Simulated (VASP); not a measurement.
# ScCo (P4/mmm) in VASP: electric field gradients with r2SCAN

Aim: the electric field gradients of ScCo with r2SCAN.

All numbers are computed with VASP 6.6.1; they aren't measurements. Logs are shortened: lines on timing, memory, paths and dates and some standing lists are left out, and cuts for length are marked.

### Step 1. The cell of the first run

The structure is tetragonal, space group P4/mmm (No. 123). The conventional cell has a = 3.237 Å, b = 3.237 Å, c = 3.142 Å, α = 90.00°, β = 90.00°, γ = 90.00°. Sc (site symmetry 4/mmm) has 8 Co at 2.78 Å and 6 Sc at 3.14 to 3.24 Å within 3.7 Å. Co (site symmetry 4/mmm) has 8 Sc at 2.78 Å and 6 Co at 3.14 to 3.24 Å within 3.7 Å.

### Step 2. Electric field gradients, r2SCAN, collinear spin, ferrimagnetic start (x and y stretched by +3 %, z held)

The input, POSCAR:

```
ScCo
1.0
    3.2365327440      0.0000000000      0.0000000000
    0.0000000000      3.2365327440      0.0000000000
    0.0000000000      0.0000000000      3.1422648000
Sc Co
1 1
Direct
    0.5000000000      0.5000000000      0.5000000000
    0.0000000000      0.0000000000      0.0000000000
```

The input, INCAR.step1:

```
ALGO = Normal
EDIFF = 1E-4
ENCUT = 520
GGA = PE
ISMEAR = -1
ISPIN = 2
LASPH = T
LCHARG = F
LMAXMIX = 4
LREAL = F
LWAVE = T
MAGMOM = -1 2
NBANDS = 21
NELM = 150
PREC = Accurate
SIGMA = 0.05
```

The input, INCAR.step2:

```
ALGO = Normal
EDIFF = 1E-8
ENCUT = 520
ISIF = 2
ISMEAR = -1
ISPIN = 2
ISTART = 1
LASPH = T
LCHARG = F
LEFG = T
LMAXMIX = 4
LMIXTAU = T
LORBIT = 11
LREAL = F
LWAVE = F
MAGMOM = -1 2
METAGGA = R2SCAN
NBANDS = 21
NELM = 150
PREC = Accurate
SIGMA = 0.05
```

The input, KPOINTS:

```
k-points
0
Gamma
  10 10 10
```

Potentials or basis: VASP PAW PBE potentials, release 64 (Sc_sv, Co).

Run with:

```sh
$ cat potpaw_PBE.64/Sc_sv/POTCAR potpaw_PBE.64/Co/POTCAR > POTCAR
$ cp INCAR.step1 INCAR
$ mpirun -np 1 vasp_std > vasp.out
$ cp INCAR.step2 INCAR
$ mpirun -np 1 vasp_std > vasp.out
```

OUTCAR:

```text
EDIFF = 1E-8
   ENCUT = 520
   ISIF = 2
   ISMEAR = -1
   ISPIN = 2
   ISTART = 1
   LASPH = T
   LORBIT = 11
   LREAL = F
   METAGGA = R2SCAN
   NELM = 150
   PREC = Accurate

 ion  position               nearest neighbor table
   1  0.500  0.500  0.500-   2 2.78   2 2.78   2 2.78   2 2.78   2 2.78   2 2.78   2 2.78   2 2.78

   2  0.000  0.000  0.000-   1 2.78   1 2.78   1 2.78   1 2.78   1 2.78   1 2.78   1 2.78   1 2.78

  LATTYP: Found a simple tetragonal cell.
 ALAT       =     3.2365327440
 C/A-ratio  =     0.9708737864

  Lattice vectors:

 A1 = (   3.2365327440,   0.0000000000,   0.0000000000)
 A2 = (   0.0000000000,   3.2365327440,   0.0000000000)
 A3 = (   0.0000000000,   0.0000000000,   3.1422648000)

Analysis of symmetry for initial positions (statically):
=====================================================================
 Subroutine PRICEL returns:
 Original cell was already a primitive cell.

 Routine SETGRP: Setting up the symmetry group for a
 simple tetragonal supercell.

 Subroutine GETGRP returns: Found 16 space group operations
 (whereof 16 operations were pure point group operations)
 out of a pool of 16 trial point group operations.

The static configuration has the point symmetry D_4h.

Analysis of symmetry for dynamics (positions and initial velocities):
=====================================================================
 Subroutine PRICEL returns:
 Original cell was already a primitive cell.

 Routine SETGRP: Setting up the symmetry group for a
 simple tetragonal supercell.

 Subroutine GETGRP returns: Found 16 space group operations
 (whereof 16 operations were pure point group operations)
 out of a pool of 16 trial point group operations.

The dynamic configuration has the point symmetry D_4h.

Analysis of structural, dynamic, and magnetic symmetry:
=====================================================================
 Subroutine PRICEL returns:
 Original cell was already a primitive cell.

 Routine SETGRP: Setting up the symmetry group for a
 simple tetragonal supercell.

 Subroutine GETGRP returns: Found 16 space group operations
 (whereof 16 operations were pure point group operations)
 out of a pool of 16 trial point group operations.

The overall configuration has the point symmetry D_4h.

 Subroutine INISYM returns: Found 16 space group operations
 (whereof 16 operations are pure point group operations),
 and found     1 'primitive' translations

----------------------------------------------------------------------------------------

                                     Primitive cell

  volume of cell :      32.9157

  direct lattice vectors                    reciprocal lattice vectors
     3.236532744  0.000000000  0.000000000     0.308972619  0.000000000  0.000000000
     0.000000000  3.236532744  0.000000000     0.000000000  0.308972619  0.000000000
     0.000000000  0.000000000  3.142264800     0.000000000  0.000000000  0.318241798

  length of vectors
     3.236532744  3.236532744  3.142264800     0.308972619  0.308972619  0.318241798

  position of ions in fractional coordinates (direct lattice)
     0.500000000  0.500000000  0.500000000
     0.000000000  0.000000000  0.000000000

  ion indices of the primitive-cell ions
   primitive index   ion index
                 1           1
                 2           2

----------------------------------------------------------------------------------------

 KPOINTS: k-points

Automatic generation of k-mesh.
 Grid dimensions read from file:
 generate k-points for:   10   10   10

 Generating k-lattice:

  Cartesian coordinates                     Fractional coordinates (reciprocal lattice)
[... 58 lines left out ...]
   ENCUT  =  520.0 eV  38.22 Ry    6.18 a.u.   6.02  6.02  5.84*2*pi/ulx,y,z
   NELM   =    150;   NELMIN=  2; NELMDL=  0     # of ELM steps
   EDIFF  = 0.1E-07   stopping-criterion for ELM
   LREAL  =      F    real-space projection
   EDIFFG = 0.1E-06   stopping-criterion for IOM
   NSW    =      0    number of steps for IOM
   IBRION =     -1    ionic relax: 0-MD 1-quasi-New 2-CG
   NFREE  =      0    steps in history (QN), initial steepest desc. (CG)
   ISIF   =      2    stress and relaxation
   ISYM   =      2    0-nonsym 1-usesym 2-fastsym
   POTIM  = 0.5000    time-step for ionic-motion
   TEBEG  =    0.0;   TEEND  =   0.0 temperature during run
   PSTRESS=    0.0 pullay stress
   NELECT =      20.0000    total number of electrons
   NUPDOWN=      -1.0000    fix difference up-down
   EMIN   =  10.00;   EMAX   =-10.00  energy-range for DOS
   EFERMI =   0.00;   METHOD = LEGACY
   ISMEAR =    -1;   SIGMA  =   0.05  broadening in eV -4-tet -1-fermi 0-gaus
   EFERMI_NEDOS =   21; number of points for ismear=-14 and -15
   IALGO  =     38    algorithm
   IMIX   =      4    mixing-type and parameters
     AMIX     =   0.40;   BMIX     =  1.00
     AMIX_MAG =   1.60;   BMIX_MAG =  1.00
  volume/ion in A,a.u.               =      16.46       111.06
  Fermi-wavevector in a.u.,A,eV,Ry     =   1.386598  2.620290 26.159296  1.922654
  Thomas-Fermi vector in A             =   2.510899
   LORBIT       =     11    0 simple, 1 ext, 2 COOP (PROOUT), +10 PAW based schemes
   METAGGA = R2SCAN    functional components
   LHFCALC =     F    Hartree Fock is set to
   AEXX    =    0.0000 exact exchange contribution
   IVDW    =     0    specifies the selected vdW correction
   LEPSILON=     F    determine dielectric tensor
   LRPA    =     F    only Hartree local field effects (RPA)
 spin polarized calculation
  energy-cutoff  :      520.00
  volume of cell :       32.92
 maximum number of plane-waves:       905
   NGX = 13   NGY = 13   NGZ = 11

 number of electron      20.0000006 magnetization       0.2219400

 Free energy of the ion-electron system (eV)
  ---------------------------------------------------
  ext. energy  EPLUGINS =         0.00000000
  ---------------------------------------------------
  free energy    TOTEN  =       -25.17558985 eV

  energy without entropy =      -25.16966208  energy(sigma->0) =      -25.17262597

 E-fermi :   5.8135     XC(G=0): -12.2446

 val. band max:        5.8094491017   @ k =   0.5000   0.4000   0.1000
 cond. band min:       5.8316753965   @ k =   0.4000   0.0000   0.4000
 fundamental gap:      0.0222262948
 Fermi energy:         5.8134650254

 spin component 1

 k-point     1 :       0.0000    0.0000    0.0000
  band No.  band energies     occupation
      1     -44.7551      1.00000
      2     -22.3124      1.00000
      3     -22.3124      1.00000
      4     -22.2925      1.00000
      5      -0.2569      1.00000
      6       2.7184      1.00000
[... 565 lines left out ...]
     20      22.6246      0.00000
     21      24.5900      0.00000

 [... further k-points ...]

 spin component 2

 k-point     1 :       0.0000    0.0000    0.0000
  band No.  band energies     occupation
      1     -45.2220      1.00000
      2     -22.7732      1.00000
      3     -22.7732      1.00000
      4     -22.7553      1.00000
      5      -1.2730      1.00000
      6       3.9899      1.00000
[... 565 lines left out ...]
     20      22.3679      0.00000
     21      23.9862      0.00000

 [... further k-points ...]

------------------------ aborting loop because EDIFF is reached ----------------------------------------

  FORCE on cell =-STRESS in cart. coord.  units (eV):
  Direction    XX          YY          ZZ          XY          YZ          ZX
  --------------------------------------------------------------------------------------
  -------------------------------------------------------------------------------------
  Total       -1.3690091     -1.3690091     -0.5024935      0.0000000      0.0000000     -0.0000000
  in kB      -66.6368001    -66.6368001    -24.4589755      0.0000000      0.0000000     -0.0000000
  external PRESSURE =     -52.5775253 kB  Pullay stress =       0.0000000 kB

 VOLUME and BASIS-vectors are now :
 -----------------------------------------------------------------------------
  energy-cutoff  :      520.00
  volume of cell :       32.92
      direct lattice vectors                 reciprocal lattice vectors
     3.236532744  0.000000000  0.000000000     0.308972619  0.000000000  0.000000000
     0.000000000  3.236532744  0.000000000     0.000000000  0.308972619  0.000000000
     0.000000000  0.000000000  3.142264800     0.000000000  0.000000000  0.318241798

 POSITION                                       TOTAL-FORCE (eV/Angst)
 -----------------------------------------------------------------------------------
      1.61827      1.61827      1.57113         0.000000      0.000000      0.000000
      0.00000      0.00000      0.00000         0.000000      0.000000      0.000000
 -----------------------------------------------------------------------------------
    total drift:                                0.000000      0.000000     -0.000000

  FREE ENERGIE OF THE ION-ELECTRON SYSTEM (eV)
  ---------------------------------------------------
  free  energy   TOTEN  =       -25.1755898507 eV

  energy  without entropy=      -25.1696620831  energy(sigma->0) =      -25.17262597

 Electric field gradients (V/A^2)
---------------------------------------------------------------------
 ion       V_xx      V_yy      V_zz      V_xy      V_xz      V_yz
---------------------------------------------------------------------
   1      -1.929    -1.929     3.858    -0.000    -0.000    -0.000
   2       4.997     4.997    -9.995     0.000    -0.000     0.000
---------------------------------------------------------------------

 Electric field gradients after diagonalization (V/A^2)
 (convention: |V_zz| > |V_xx| > |V_yy|)
----------------------------------------------------------------------
 ion       V_xx      V_yy      V_zz     asymmetry (V_yy - V_xx)/ V_zz
----------------------------------------------------------------------
   1      -1.929    -1.929     3.858       0.000
   2       4.997     4.997    -9.995       0.000
----------------------------------------------------------------------

           NMR quadrupolar parameters

 Cq : quadrupolar parameter    Cq=e*Q*V_zz/h
 eta: asymmetry parameters     (V_yy - V_xx)/ V_zz
 Q  : nuclear electric quadrupole moment in mb (millibarn)
----------------------------------------------------------------------
 ion       Cq(MHz)       eta       Q (mb)
----------------------------------------------------------------------
   1       0.009       0.000       1.000
   2      -0.024       0.000       1.000
----------------------------------------------------------------------

 total charge

# of ion       s       p       d       tot
------------------------------------------
    1        2.246   6.168   1.046   9.461
    2        0.516   0.321   7.300   8.138
--------------------------------------------------
tot          2.762   6.490   8.346  17.598

 magnetization (x)

# of ion       s       p       d       tot
------------------------------------------
    1       -0.033  -0.070  -0.425  -0.528
    2        0.036  -0.123   1.290   1.203
--------------------------------------------------
tot          0.003  -0.193   0.865   0.676
```

It took 3.2 min on 1 thread of Intel Xeon 6975P-C (Granite Rapids), shared host; peak memory 0.26 GiB.

Results:

```yaml
Free_energy: -25.1756 eV
Pressure: -5.3 GPa
Net_moment: 0.22 μB per cell
Site_moments: Sc -0.53; Co +1.20 μB
Largest_electric_field_gradient_by_atom: Sc +3.9; Co -10.0 V/Å²
Valence_electrons_inside_the_program's_atomic_spheres: Sc 9.46; Co 8.14
```

Electric field gradients, principal values (V/Å²):
| atom | least | middle | greatest (by size) |
| --- | --- | --- | --- |
| 1 Sc | -1.929 | -1.929 | 3.858 |
| 2 Co | 4.997 | 4.997 | -9.995 |

Caveat: the cell differs from its parent crystal (x and y stretched by +3 %, z held); the cell stands under tension; without QUAD_EFG the Cq values of the log hold for a quadrupole moment of 1 mb, not for the nuclei; the PAW data sets were made with another functional, which shifts forces and pressure a little.
